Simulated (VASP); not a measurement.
A run of VASP 6.6.1:

INCAR

```
PREC = Accurate
ENCUT = 520
EDIFF = 1E-7
ISMEAR = -1
SIGMA = 0.05
LREAL = F
LASPH = T
NELM = 80
ALGO = Normal
ISIF = 2
LWAVE = F
LCHARG = F
LDIPOL = T
IDIPOL = 3
DIPOL = 0.5 0.5 0.500
GGA = PE
NBANDS = 32
```

File KPOINTS:

```
Automatic mesh
0
Gamma
  10 10 1
```

File POSCAR:

```
Cu2RhO2
1.0
    3.0750008155      0.0000000000      0.0000000000
   -1.5375004078      2.6630288230      0.0000000000
    0.0000000000      0.0000000000     20.7216700000
Cu O Rh
2 2 1
Direct
    0.6666666667      0.3333333333      0.3619399402
    0.3333333333      0.6666666667      0.6380600598
    0.6666666667      0.3333333333      0.4538879400
    0.3333333333      0.6666666667      0.5461120600
    0.0000000000      0.0000000000      0.5000000000
```

Potentials or basis: VASP PAW PBE potentials, release 64 (Cu, O, Rh_pv).

Command:

```console
$ cat potpaw_PBE.64/Cu/POTCAR potpaw_PBE.64/O/POTCAR potpaw_PBE.64/Rh_pv/POTCAR > POTCAR
$ mpirun -np 1 vasp_std > vasp.out
```

Hardware: 1 thread of Intel(R) Xeon(R) 6975P-C (Granite Rapids) (shared host).

**Question.** Estimate the wall time of this run.

**Answer.** Run time: 64 s on 1 thread of Intel(R) Xeon(R) 6975P-C (Granite Rapids), on a shared host, peak memory 0.32 GiB. Counts: scf iterations 21, k points 14.
